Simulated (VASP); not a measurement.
# SrTl in VASP: notebook, part 2 of 2

VASP 6.6.1. Earlier steps stand in the parts before.

**3. Single point, PBEsol (strain -0.025 along x and y, -0.025 along z)**

Input file INCAR:

```
SYSTEM = SrTl
PREC = Accurate
ENCUT = 520
EDIFF = 1E-6
ISMEAR = 0
SIGMA = 0.15
LREAL = .False.
LASPH = .True.
NELM = 80
ALGO = Normal
ISIF = 2
LWAVE = .False.
LCHARG = .False.
GGA = PS
NBANDS = 18
```

Input file KPOINTS:

```
Automatic mesh
0
Gamma
  12 12 12
  0 0 0
```

Input file POSCAR:

```
SrTl
1.0
    3.9312000000      0.0000000000      0.0000000000
    0.0000000000      3.9312000000      0.0000000000
    0.0000000000      0.0000000000      3.9312000000
Sr Tl
1 1
Direct
    0.0000000000      0.0000000000      0.0000000000
    0.5000000000      0.5000000000      0.5000000000
```

Potentials or basis: VASP PAW PBE potentials, release 64 (Sr_sv, Tl_d).

Command:

```sh
cat potpaw_PBE.64/Sr_sv/POTCAR potpaw_PBE.64/Tl_d/POTCAR > POTCAR
mpirun -np 1 vasp_std > vasp.out
```

OUTCAR:

```text
SYSTEM = SrTl
   PREC = Accurate
   ENCUT = 520
   EDIFF = 1E-6
   ISMEAR = 0
   LREAL = .False.
   LASPH = .True.
   NELM = 80
   ISIF = 2
   GGA = PS

 ion  position               nearest neighbor table
   1  0.000  0.000  0.000-   2 3.40   2 3.40   2 3.40   2 3.40   2 3.40   2 3.40   2 3.40   2 3.40

   2  0.500  0.500  0.500-   1 3.40   1 3.40   1 3.40   1 3.40   1 3.40   1 3.40   1 3.40   1 3.40

  LATTYP: Found a simple cubic cell.
 ALAT       =     3.9312000000

  Lattice vectors:

 A1 = (   3.9312000000,   0.0000000000,   0.0000000000)
 A2 = (   0.0000000000,   3.9312000000,   0.0000000000)
 A3 = (   0.0000000000,   0.0000000000,   3.9312000000)

Analysis of symmetry for initial positions (statically):
=====================================================================
 Subroutine PRICEL returns:
 Original cell was already a primitive cell.

 Routine SETGRP: Setting up the symmetry group for a
 simple cubic supercell.

 Subroutine GETGRP returns: Found 48 space group operations
 (whereof 48 operations were pure point group operations)
 out of a pool of 48 trial point group operations.

The static configuration has the point symmetry O_h .

[... 159 lines left out ...]
  energy without entropy =       -5.37186262  energy(sigma->0) =       -5.37930058

 E-fermi :   4.8617     XC(G=0):  -9.7847

 val. band max:        4.8574753439   @ k =   0.5000   0.2500   0.1667
 cond. band min:       4.9321294324   @ k =   0.2500   0.2500   0.2500
 fundamental gap:      0.0746540884
 Fermi energy:         4.8617044664

 k-point     1 :       0.0000    0.0000    0.0000
  band No.  band energies     occupation
      1     -30.6994      2.00000
      2     -12.6732      2.00000
      3     -12.6732      2.00000
      4     -12.6732      2.00000
      5      -6.6694      2.00000
      6      -6.6694      2.00000
[... 481 lines left out ...]
      5      -6.6280      2.00000
      6      -6.5839      2.00000
[... 10 lines left out ...]
     17      10.7527      0.00000
     18      11.4981      0.00000

 [... further k-points ...]

------------------------ aborting loop because EDIFF is reached ----------------------------------------

  FORCE on cell =-STRESS in cart. coord.  units (eV):
  Direction    XX          YY          ZZ          XY          YZ          ZX
  --------------------------------------------------------------------------------------
  -------------------------------------------------------------------------------------
  Total        0.8857682      0.8857682      0.8857682      0.0000000      0.0000000     -0.0000000
  in kB       23.3590546     23.3590546     23.3590546      0.0000000      0.0000000     -0.0000000
  external PRESSURE =      23.3590546 kB  Pullay stress =       0.0000000 kB

 VOLUME and BASIS-vectors are now :
 -----------------------------------------------------------------------------
  energy-cutoff  :      520.00
  volume of cell :       60.75
      direct lattice vectors                 reciprocal lattice vectors
     3.931200000  0.000000000  0.000000000     0.254375254  0.000000000  0.000000000
     0.000000000  3.931200000  0.000000000     0.000000000  0.254375254  0.000000000
     0.000000000  0.000000000  3.931200000     0.000000000  0.000000000  0.254375254

 POSITION                                       TOTAL-FORCE (eV/Angst)
 -----------------------------------------------------------------------------------
      0.00000      0.00000      0.00000         0.000000      0.000000      0.000000
      1.96560      1.96560      1.96560         0.000000      0.000000      0.000000
 -----------------------------------------------------------------------------------
    total drift:                                0.000000      0.000000      0.000000

  FREE ENERGIE OF THE ION-ELECTRON SYSTEM (eV)
  ---------------------------------------------------
  free  energy   TOTEN  =        -5.3867385424 eV

  energy  without entropy=       -5.3718626186  energy(sigma->0) =       -5.37930058
```

Wall time 31 s (1 thread of Intel Xeon 6975P-C (Granite Rapids), shared host); peak memory 0.23 GiB.

Results:

```yaml
Free_energy: -5.3867 eV
Pressure: 2.3 GPa
```

Levels at points of the mesh, in eV from the Fermi level:
| k point | band 9 | band 10 | band 11 | band 12 | band 13 | band 14 | band 15 | band 16 |
| --- | --- | --- | --- | --- | --- | --- | --- | --- |
| (0.00, 0.00, 0.00) | -11.37 | -8.20 | 1.19 | 1.19 | 3.10 | 3.10 | 3.10 | 5.13 |
| (0.50, 0.00, 0.00) | -11.33 | -6.46 | -3.17 | 1.53 | 1.62 | 1.62 | 5.31 | 6.30 |
| (0.50, 0.50, 0.00) | -11.22 | -6.10 | -0.84 | -0.84 | 1.02 | 3.88 | 3.88 | 5.02 |
| (0.50, 0.50, 0.50) | -11.21 | -4.62 | -1.66 | -1.66 | -1.66 | 4.76 | 4.76 | 4.76 |

Caveat: the cell differs from its parent crystal (strain -0.025 along x and y, -0.025 along z); the PAW data sets were made with another functional, which shifts forces and pressure a little; spin-orbit coupling is left out, which moves the levels of the heavy elements.

**4. Single point, PBEsol (strain +0.025 along x and y, +0.025 along z)**

Input file INCAR:

```
ALGO = Normal
EDIFF = 1E-6
ENCUT = 520
GGA = PS
ISIF = 2
ISMEAR = 0
LASPH = T
LCHARG = F
LREAL = F
LWAVE = F
NBANDS = 18
NELM = 100
PREC = Accurate
SIGMA = 0.15
```

Input file KPOINTS:

```
k-points
0
Gamma
  12 12 12
```

Input file POSCAR:

```
SrTl
1.0
    4.1328000000      0.0000000000      0.0000000000
    0.0000000000      4.1328000000      0.0000000000
    0.0000000000      0.0000000000      4.1328000000
Sr Tl
1 1
Direct
    0.0000000000      0.0000000000      0.0000000000
    0.5000000000      0.5000000000      0.5000000000
```

Command:

```sh
cat potpaw_PBE.64/Sr_sv/POTCAR potpaw_PBE.64/Tl_d/POTCAR > POTCAR
mpirun -np 1 vasp_std > vasp.out
```

Wall time 26 s (1 thread of Intel Xeon 6975P-C (Granite Rapids), shared host); peak memory 0.26 GiB.

Results (log left out):

```yaml
Free_energy: -5.3778 eV
Pressure: -2.1 GPa
```

Levels at points of the mesh, in eV from the Fermi level:
| k point | band 10 | band 11 | band 12 | band 13 | band 14 | band 15 |
| --- | --- | --- | --- | --- | --- | --- |
| (0.00, 0.00, 0.00) | -7.65 | 1.25 | 1.25 | 2.69 | 2.69 | 2.69 |
| (0.50, 0.00, 0.00) | -6.31 | -2.84 | 1.59 | 1.59 | 1.63 | 4.85 |
| (0.50, 0.50, 0.00) | -5.88 | -0.82 | -0.82 | 0.86 | 3.57 | 3.57 |
| (0.50, 0.50, 0.50) | -4.78 | -1.28 | -1.28 | -1.28 | 4.00 | 4.00 |

Caveat: the cell differs from its parent crystal (strain +0.025 along x and y, +0.025 along z); the PAW data sets were made with another functional, which shifts forces and pressure a little; spin-orbit coupling is left out, which moves the levels of the heavy elements.

**5. Single point, PBEsol (strain +0.050 along x and y, +0.050 along z)**

Input file INCAR:

```
PREC = Accurate ; ENCUT = 520
EDIFF = 1E-6 ; ISMEAR = 0
SIGMA = 0.15 ; LREAL = False
LASPH = True ; NELM = 60
ALGO = Normal ; ISIF = 2
LWAVE = False ; LCHARG = False
GGA = PS ; NBANDS = 18
```

Input file KPOINTS:

```
Automatic mesh
0
Gamma
  12 12 12
```

Input file POSCAR:

```
SrTl
1.0
    4.2336000000      0.0000000000      0.0000000000
    0.0000000000      4.2336000000      0.0000000000
    0.0000000000      0.0000000000      4.2336000000
Sr Tl
1 1
Direct
    0.0000000000      0.0000000000      0.0000000000
    0.5000000000      0.5000000000      0.5000000000
```

Command:

```sh
cat potpaw_PBE.64/Sr_sv/POTCAR potpaw_PBE.64/Tl_d/POTCAR > POTCAR
mpirun -np 1 vasp_std > vasp.out
```

It took 28 s on 1 thread of Intel Xeon 6975P-C (Granite Rapids), shared host; peak memory 0.26 GiB.

It converged, with:

```
Free energy : -5.2898 eV
Pressure    : -3.2 GPa
```

Levels at points of the mesh, in eV from the Fermi level:
```csv
k point,band 10,band 11,band 12,band 13,band 14,band 15
"(0.00, 0.00, 0.00)",-7.41,1.26,1.26,2.52,2.52,2.52
"(0.50, 0.00, 0.00)",-6.23,-2.70,1.57,1.57,1.65,4.63
"(0.50, 0.50, 0.00)",-5.80,-0.79,-0.79,0.78,3.42,3.42
"(0.50, 0.50, 0.50)",-4.85,-1.12,-1.12,-1.12,3.69,3.69
```

Caveat: the cell differs from its parent crystal (strain +0.050 along x and y, +0.050 along z); the PAW data sets were made with another functional, which shifts forces and pressure a little; spin-orbit coupling is left out, which moves the levels of the heavy elements.

**6. Single point, PBEsol (strain -0.050 along x and y, -0.025 along z)**

Input file INCAR:

```
SYSTEM = SrTl
PREC = Accurate
ENCUT = 520
EDIFF = 1E-6
ISMEAR = 0
SIGMA = 0.15
LREAL = .False.
LASPH = .True.
NELM = 60
ALGO = Fast
ISIF = 2
LWAVE = .False.
LCHARG = .True.
GGA = PS
LELF = .True.
LVHAR = .True.
NBANDS = 18
```

Input file KPOINTS:

```
Automatic mesh
0
Gamma
  12 12 12
  0 0 0
```

Input file POSCAR:

```
SrTl
1.0
    3.8304000000      0.0000000000      0.0000000000
    0.0000000000      3.8304000000      0.0000000000
    0.0000000000      0.0000000000      3.9312000000
Sr Tl
1 1
Direct
    0.0000000000      0.0000000000      0.0000000000
    0.5000000000      0.5000000000      0.5000000000
```

Potentials or basis: VASP PAW PBE potentials, release 64 (Sr_sv, Tl_d).

Command:

```sh
cat potpaw_PBE.64/Sr_sv/POTCAR potpaw_PBE.64/Tl_d/POTCAR > POTCAR
mpirun -np 1 vasp_std > vasp.out
```

OUTCAR:

```text
SYSTEM = SrTl
   PREC = Accurate
   ENCUT = 520
   EDIFF = 1E-6
   ISMEAR = 0
   LREAL = .False.
   LASPH = .True.
   NELM = 60
   ISIF = 2
   GGA = PS

 ion  position               nearest neighbor table
   1  0.000  0.000  0.000-   2 3.35   2 3.35   2 3.35   2 3.35   2 3.35   2 3.35   2 3.35   2 3.35

   2  0.500  0.500  0.500-   1 3.35   1 3.35   1 3.35   1 3.35   1 3.35   1 3.35   1 3.35   1 3.35

  LATTYP: Found a simple tetragonal cell.
 ALAT       =     3.8304000000
 C/A-ratio  =     1.0263157895

  Lattice vectors:

[... 693 lines left out ...]

  FORCE on cell =-STRESS in cart. coord.  units (eV):
  Direction    XX          YY          ZZ          XY          YZ          ZX
  --------------------------------------------------------------------------------------
  -------------------------------------------------------------------------------------
  Total        1.7614626      1.7614626      1.5768799      0.0000000      0.0000000      0.0000000
  in kB       48.9294803     48.9294803     43.8021884      0.0000000      0.0000000      0.0000000
  external PRESSURE =      47.2203830 kB  Pullay stress =       0.0000000 kB

 VOLUME and BASIS-vectors are now :
 -----------------------------------------------------------------------------
  energy-cutoff  :      520.00
  volume of cell :       57.68
      direct lattice vectors                 reciprocal lattice vectors
     3.830400000  0.000000000  0.000000000     0.261069340  0.000000000  0.000000000
     0.000000000  3.830400000  0.000000000     0.000000000  0.261069340  0.000000000
     0.000000000  0.000000000  3.931200000     0.000000000  0.000000000  0.254375254

 POSITION                                       TOTAL-FORCE (eV/Angst)
 -----------------------------------------------------------------------------------
      0.00000      0.00000      0.00000         0.000000      0.000000      0.000000
      1.91520      1.91520      1.96560         0.000000      0.000000      0.000000
 -----------------------------------------------------------------------------------
    total drift:                                0.000000      0.000000      0.000000

  FREE ENERGIE OF THE ION-ELECTRON SYSTEM (eV)
  ---------------------------------------------------
  free  energy   TOTEN  =        -5.3175455940 eV

  energy  without entropy=       -5.3038245948  energy(sigma->0) =       -5.31068509
```

Wall time 75 s (1 thread of Intel Xeon 6975P-C (Granite Rapids), shared host); peak memory 0.32 GiB.

What came out:

```
Free energy : -5.3175 eV
Pressure    : 4.7 GPa
```

Caveat: the cell differs from its parent crystal (strain -0.050 along x and y, -0.025 along z); the PAW data sets were made with another functional, which shifts forces and pressure a little; spin-orbit coupling is left out, which moves the levels of the heavy elements.

**7. The runs side by side**

```tsv
cell	gap on the mesh (eV)	pressure (GPa)
a = 3.830 Å, 2 atoms	none	6.1
a = 3.931 Å, 2 atoms	none	2.3
a = 4.133 Å, 2 atoms	none	-2.1
a = 4.234 Å, 2 atoms	none	-3.2
a = 3.830, b = 3.830, c = 3.931 Å, 2 atoms	none	4.7
```

Alike in all rows: task single point; level PBEsol; potentials or basis VASP PAW PBE potentials, release 64 (Sr_sv, Tl_d); no spin polarisation; k mesh 12 × 12 × 12; cutoff (eV) 520; smearing gaussian 0.15 eV.

Caveats: the PAW data sets were made with another functional, which shifts forces and pressure a little; spin-orbit coupling is left out, which moves the levels of the heavy elements.

Absolute energies hang on the potentials; compare differences alone.
